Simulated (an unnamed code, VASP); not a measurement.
# Cross-check of Ga4SbP3 (GaP0.67Sb0.33, zinc blende) between VASP and the unnamed code

Wanted: the spread between two codes on one cell, functional and k mesh. The cell is invented: As first built, before any earlier steps moved the atoms or strained the cell (in the runner's words): 1x1x1 conventional cells of the GaP type (8 atoms: 3 P, 4 Ga, 1 Sb); P/Sb share their sites, the best of 600 random draws by like-pair counts in two shells; start lattice by linear mixing of the end members' cells; atoms moved at random by 0.02 A. It may not be a known or stable phase. The cell is taken from a series of runs on this material, whose earlier steps may have relaxed, scaled, displaced or heated it; both programs get it as it stands.

Program: the unnamed code. Level of theory: plane waves, with VASP 6.6.1 beside it; HSE06. Results are calculated unless marked as measured.

### 1. The starting structure

The structure is cubic, space group P-43m (No. 215). The conventional cell has a = 5.683 Å, b = 5.683 Å, c = 5.683 Å, α = 90.00°, β = 90.00°, γ = 90.00°. Nearest to P lie 4 Ga at 2.42 Å. Nearest to Ga lie 3 P at 2.42 Å and 1 Sb at 2.58 Å. Sb has 4 Ga at 2.58 Å nearest. It derives from GaP. Farther neighbours are not listed.

As a file:

```xyz
8
Lattice="5.6828 0.0000 0.0000 0.0000 5.6828 0.0000 0.0000 0.0000 5.6836" Properties=species:S:1:pos:R:3 pbc="T T T"
P     1.4137    4.2656    1.4233
P     4.2550    1.4242    1.4234
P     4.2551    4.2656    4.2651
Ga    5.6062    5.6168    0.0720
Ga    5.6062    2.9145    2.7746
Ga    2.9039    5.6167    2.7747
Ga    2.9041    2.9145    0.0719
Sb    1.4137    1.4242    4.2651
```

### 2. VASP: single point, HSE06

A single point takes one fixed geometry, so differences don't come from the geometry; what else differs is listed under the comparison.

Lines of VASP's logs that name or quote its potential files are left out.

The run reads the wave functions of an earlier VASP run, which isn't shown here.

File INCAR:

```
SYSTEM = Ga4SbP3
PREC = Accurate
ENCUT = 400
EDIFF = 1E-06
NELM = 100
ISMEAR = -1
SIGMA = 0.01
LREAL = .FALSE.
ALGO = Normal
LHFCALC = .TRUE.
AEXX = 0.25
GGA = PE
HFSCREEN = 0.208
LASPH = .TRUE.
NBANDS = 44
PRECFOCK = Fast
LORBIT = 11
LWAVE = .FALSE.
LCHARG = .FALSE.
NCORE = 8
ISIF = 2
```

File POSCAR:

```
Ga4SbP3
1.0
    5.6827600000      0.0000100000     -0.0000200000
    0.0000100000      5.6828000000      0.0000000000
   -0.0000200000      0.0000000000      5.6836100000
P Ga Sb
3 4 1
Direct
    0.2487700000      0.7506100000      0.2504200000
    0.7487600000      0.2506100000      0.2504400000
    0.7487800000      0.7506200000      0.7504300000
    0.9865300000      0.9883900000      0.0126800000
    0.9865200000      0.5128600000      0.4881800000
    0.5110000000      0.9883600000      0.4881900000
    0.5110300000      0.5128600000      0.0126600000
    0.2487700000      0.2506200000      0.7504300000
```

File KPOINTS:

```
Automatic mesh
0
Gamma
2 2 2
0 0 0
```

The projector-augmented-wave data sets are P, Ga_d and Sb (PBE family, release 64).

Started as:

```console
$ mpirun -np 8 vasp_std
```

Numbers of over 12 decimals in the logs are rounded to 6 here.

What it wrote:

```text
[banner, memory and clock lines left out]
running    8 mpi-ranks, on    1 nodes
 distrk:  each k-point on    8 cores,    1 groups
 distr:  one band on    8 cores,    1 groups

 POSCAR found type information on POSCAR P GaSb
 POSCAR found :  3 types and       8 ions
|                                                                             |
|           W    W    AA    RRRRR   N    N  II  N    N   GGGG   !!!           |
|           W    W   A  A   R    R  NN   N  II  NN   N  G    G  !!!           |
|           W    W  A    A  R    R  N N  N  II  N N  N  G       !!!           |
|           W WW W  AAAAAA  RRRRR   N  N N  II  N  N N  G  GGG   !            |
|           WW  WW  A    A  R   R   N   NN  II  N   NN  G    G                |
|           W    W  A    A  R    R  N    N  II  N    N   GGGG   !!!           |
|                                                                             |
|     For optimal performance we recommend to set                             |
|       NCORE = 2 up to number-of-cores-per-socket                            |
|     NCORE specifies how many cores store one orbital (NPAR=cpu/NCORE).      |
|     This setting can greatly improve the performance of VASP for DFT.       |
|     The default, NCORE=1 might be grossly inefficient on modern             |
|     multi-core architectures or massively parallel machines. Do your        |
|     Unfortunately you need to use the default for GW and RPA                |
|     calculations (for HF NCORE is supported but not extensively tested      |
|     yet).                                                                   |
|                                                                             |

 LDA part: xc-table for (Slater+PW92), standard interpolation
 found WAVECAR, reading the header
 POSCAR, INCAR and KPOINTS ok, starting setup
 FFT: planning ... GRIDC
 FFT: planning ... GRID_SOFT
 FFT: planning ... GRID
 reading WAVECAR
 the WAVECAR file was read successfully
 initial charge from wavefunction
 entering main loop
       N       E                     dE             d eps       ncg     rms          rms(c)
DAV:   1    -0.402134245298E+02   -0.40213E+02   -0.44026E+00   968   0.215E+01    0.194E+01
DAV:   2    -0.402240585277E+02   -0.10634E-01   -0.39890E-01   916   0.532E+00    0.130E+01
DAV:   3    -0.402203478347E+02    0.37107E-02   -0.56571E-02  1040   0.188E+00    0.828E+00
DAV:   4    -0.402187949603E+02    0.15529E-02   -0.53824E-03   872   0.550E-01    0.500E+00
DAV:   5    -0.402182034818E+02    0.59148E-03   -0.63554E-04   980   0.151E-01    0.300E+00
DAV:   6    -0.402180253590E+02    0.17812E-03   -0.15678E-04   792   0.834E-02    0.179E+00
DAV:   7    -0.402179662790E+02    0.59080E-04   -0.39826E-05   820   0.570E-02    0.106E+00
DAV:   8    -0.402179463229E+02    0.19956E-04   -0.12243E-05   800   0.387E-02    0.629E-01
DAV:   9    -0.402179405002E+02    0.58227E-05   -0.45172E-06   708   0.214E-02    0.371E-01
DAV:  10    -0.402179392871E+02    0.12131E-05   -0.16050E-06   568   0.147E-02    0.219E-01
DAV:  11    -0.402179394204E+02   -0.13330E-06   -0.74020E-07   432   0.113E-02
   1 F= -.40217939E+02 E0= -.40217939E+02  d E =-.114217E-10
```

OUTCAR, selected parts (step 2):

```text
ion  position               nearest neighbor table
   1  0.249  0.751  0.250-   6 2.42   4 2.42   5 2.42   7 2.42
   2  0.749  0.251  0.250-   4 2.42   5 2.42   7 2.42   6 2.42
   3  0.749  0.751  0.750-   7 2.42   5 2.42   6 2.42   4 2.42
   4  0.987  0.988  0.013-   2 2.42   1 2.42   3 2.42   8 2.58
   5  0.987  0.513  0.488-   2 2.42   3 2.42   1 2.42   8 2.58
   6  0.511  0.988  0.488-   1 2.42   2 2.42   3 2.42   8 2.58
   7  0.511  0.513  0.013-   3 2.42   2 2.42   1 2.42   8 2.58
   8  0.249  0.251  0.750-   4 2.58   7 2.58   6 2.58   5 2.58

  LATTYP: Found a simple tetragonal cell.
 ALAT       =     5.6828000000
 C/A-ratio  =     1.0001425354

 Subroutine GETGRP returns: Found  1 space group operations
 (whereof  1 operations were pure point group operations)

The static configuration has the point symmetry C_1 .

 Found      8 irreducible k-points:

   k-points           NKPTS =      8   k-points in BZ     NKDIM =      8   number of bands    NBANDS=     44

   dimension x,y,z NGX =    40 NGY =   40 NGZ =   40
   dimension x,y,z NGXF=    80 NGYF=   80 NGZF=   80

   ENCUT  =  400.0 eV  29.40 Ry    5.42 a.u.   9.27  9.27  9.27*2*pi/ulx,y,z

   NELECT =      72.0000    total number of electrons

 k-points in reciprocal lattice and weights: Automatic mesh
   0.00000000  0.00000000  0.00000000       0.125
   0.50000000  0.00000000  0.00000000       0.125
  -0.00000000  0.50000000  0.00000000       0.125
   0.50000000  0.50000000  0.00000000       0.125
   0.00000000  0.00000000  0.50000000       0.125
   0.50000000  0.00000000  0.50000000       0.125
   0.00000000  0.50000000  0.50000000       0.125
   0.50000000  0.50000000  0.50000000       0.125

  exchange ACFDT corr.  =         0.00000000  see jH, gK, PRB 81, 115126

 average (electrostatic) potential at core
       1 -80.2831       2 -80.2831       3 -80.2830       4 -58.7843       5 -58.7844
       6 -58.7844       7 -58.7844       8 -83.3443

 E-fermi :   4.3617

 k-point     1 :       0.0000    0.0000    0.0000
  band No.  band energies     occupation
    ...
     32       1.3176      2.00000
     33       1.3177      2.00000
     34       4.1261      2.00000
     35       4.1269      2.00000
     36       4.1270      2.00000
     37       5.2087      0.00000
     38       6.2956      0.00000
     39       6.2957      0.00000
     40       6.2970      0.00000
     41       6.4377      0.00000
    ...

 k-point     2 :       0.5000    0.0000    0.0000
  band No.  band energies     occupation
    ...
     32       0.8437      2.00000
     33       1.9488      2.00000
     34       1.9489      2.00000
     35       2.7158      2.00000
     36       2.7158      2.00000
     37       6.5019      0.00000
     38       6.7961      0.00000
     39       7.7323      0.00000
     40       8.4932      0.00000
     41       9.3104      0.00000
    ...

 k-point     3 :      -0.0000    0.5000    0.0000
  band No.  band energies     occupation
    ...
     32       0.8437      2.00000
     33       1.9488      2.00000
     34       1.9490      2.00000
     35       2.7157      2.00000
     36       2.7159      2.00000
     37       6.5020      0.00000
     38       6.7961      0.00000
     39       7.7323      0.00000
     40       8.4931      0.00000
     41       9.3103      0.00000
    ...

  Total       -2.3387970     -2.3388241     -2.3505796      0.0003432     -0.0000645      0.0004996
  in kB      -20.4153654    -20.4156019    -20.5182159      0.0029959     -0.0005633      0.0043610
  external PRESSURE =     -20.4497277 kB  Pullay stress =       0.0000000 kB

  energy-cutoff  :      400.00
  volume of cell :      183.55
      direct lattice vectors                 reciprocal lattice vectors
     5.682760000  0.000010000 -0.000020000     0.175970831 -0.000000310  0.000000619
     0.000010000  5.682800000  0.000000000    -0.000000310  0.175969592 -0.000000000
    -0.000020000  0.000000000  5.683610000     0.000000619 -0.000000000  0.175944514

 POSITION                                       TOTAL-FORCE (eV/Angst)
 -----------------------------------------------------------------------------------
      1.41370      4.26557      1.42328        -0.000201      0.000024      0.000078
      4.25502      1.42417      1.42339        -0.000141      0.000206     -0.000197
      4.25513      4.26563      4.26514        -0.000259      0.000292      0.000008
      5.60622      5.61683      0.07205         0.074961      0.074340     -0.074908
      5.60615      2.91449      2.77460         0.075378     -0.074964      0.074871
      2.90389      5.61666      2.77467        -0.074576      0.074856      0.074881
      2.90407      2.91449      0.07194        -0.074996     -0.074950     -0.074534
      1.41369      1.42423      4.26515        -0.000166      0.000197     -0.000199
 -----------------------------------------------------------------------------------
    total drift:                                0.001179     -0.000385     -0.000198

  FREE ENERGIE OF THE ION-ELECTRON SYSTEM (eV)
  ---------------------------------------------------
  free  energy   TOTEN  =       -40.2179394204 eV

  energy  without entropy=      -40.2179394204  energy(sigma->0) =      -40.21793942

 total charge
# of ion       s       p       d       tot
------------------------------------------
    1        1.007   1.512   0.000   2.519
    2        1.007   1.512   0.000   2.519
    3        1.007   1.512   0.000   2.519
    4        0.815   0.794  10.009  11.618
    5        0.815   0.794  10.009  11.618
    6        0.815   0.794  10.009  11.618
    7        0.815   0.794  10.009  11.618
    8        1.119   1.674   0.030   2.823
--------------------------------------------------
tot          7.400   9.389  40.065  56.853

[... 3 further parts left out ...]
```

The k-mesh is coarse for exact exchange; levels may shift by about 0.1 eV on a finer one.

[end of part 1 of 2]

[Lines on the potential files, build, host, timing and source positions are cut from VASP's logs without a mark.]

[Logs are printed without paths, hosts, clocks, repeated set-up lines and the standing remarks that a program may print on its own settings, such as how far it seeks lower states.]

[Hosts, paths, dates, database ids (printed as entryN), source tags and the programs' standing remarks are cut or masked in the printed files.]

[VASP runs that did not converge can be left out without a line of their own.]
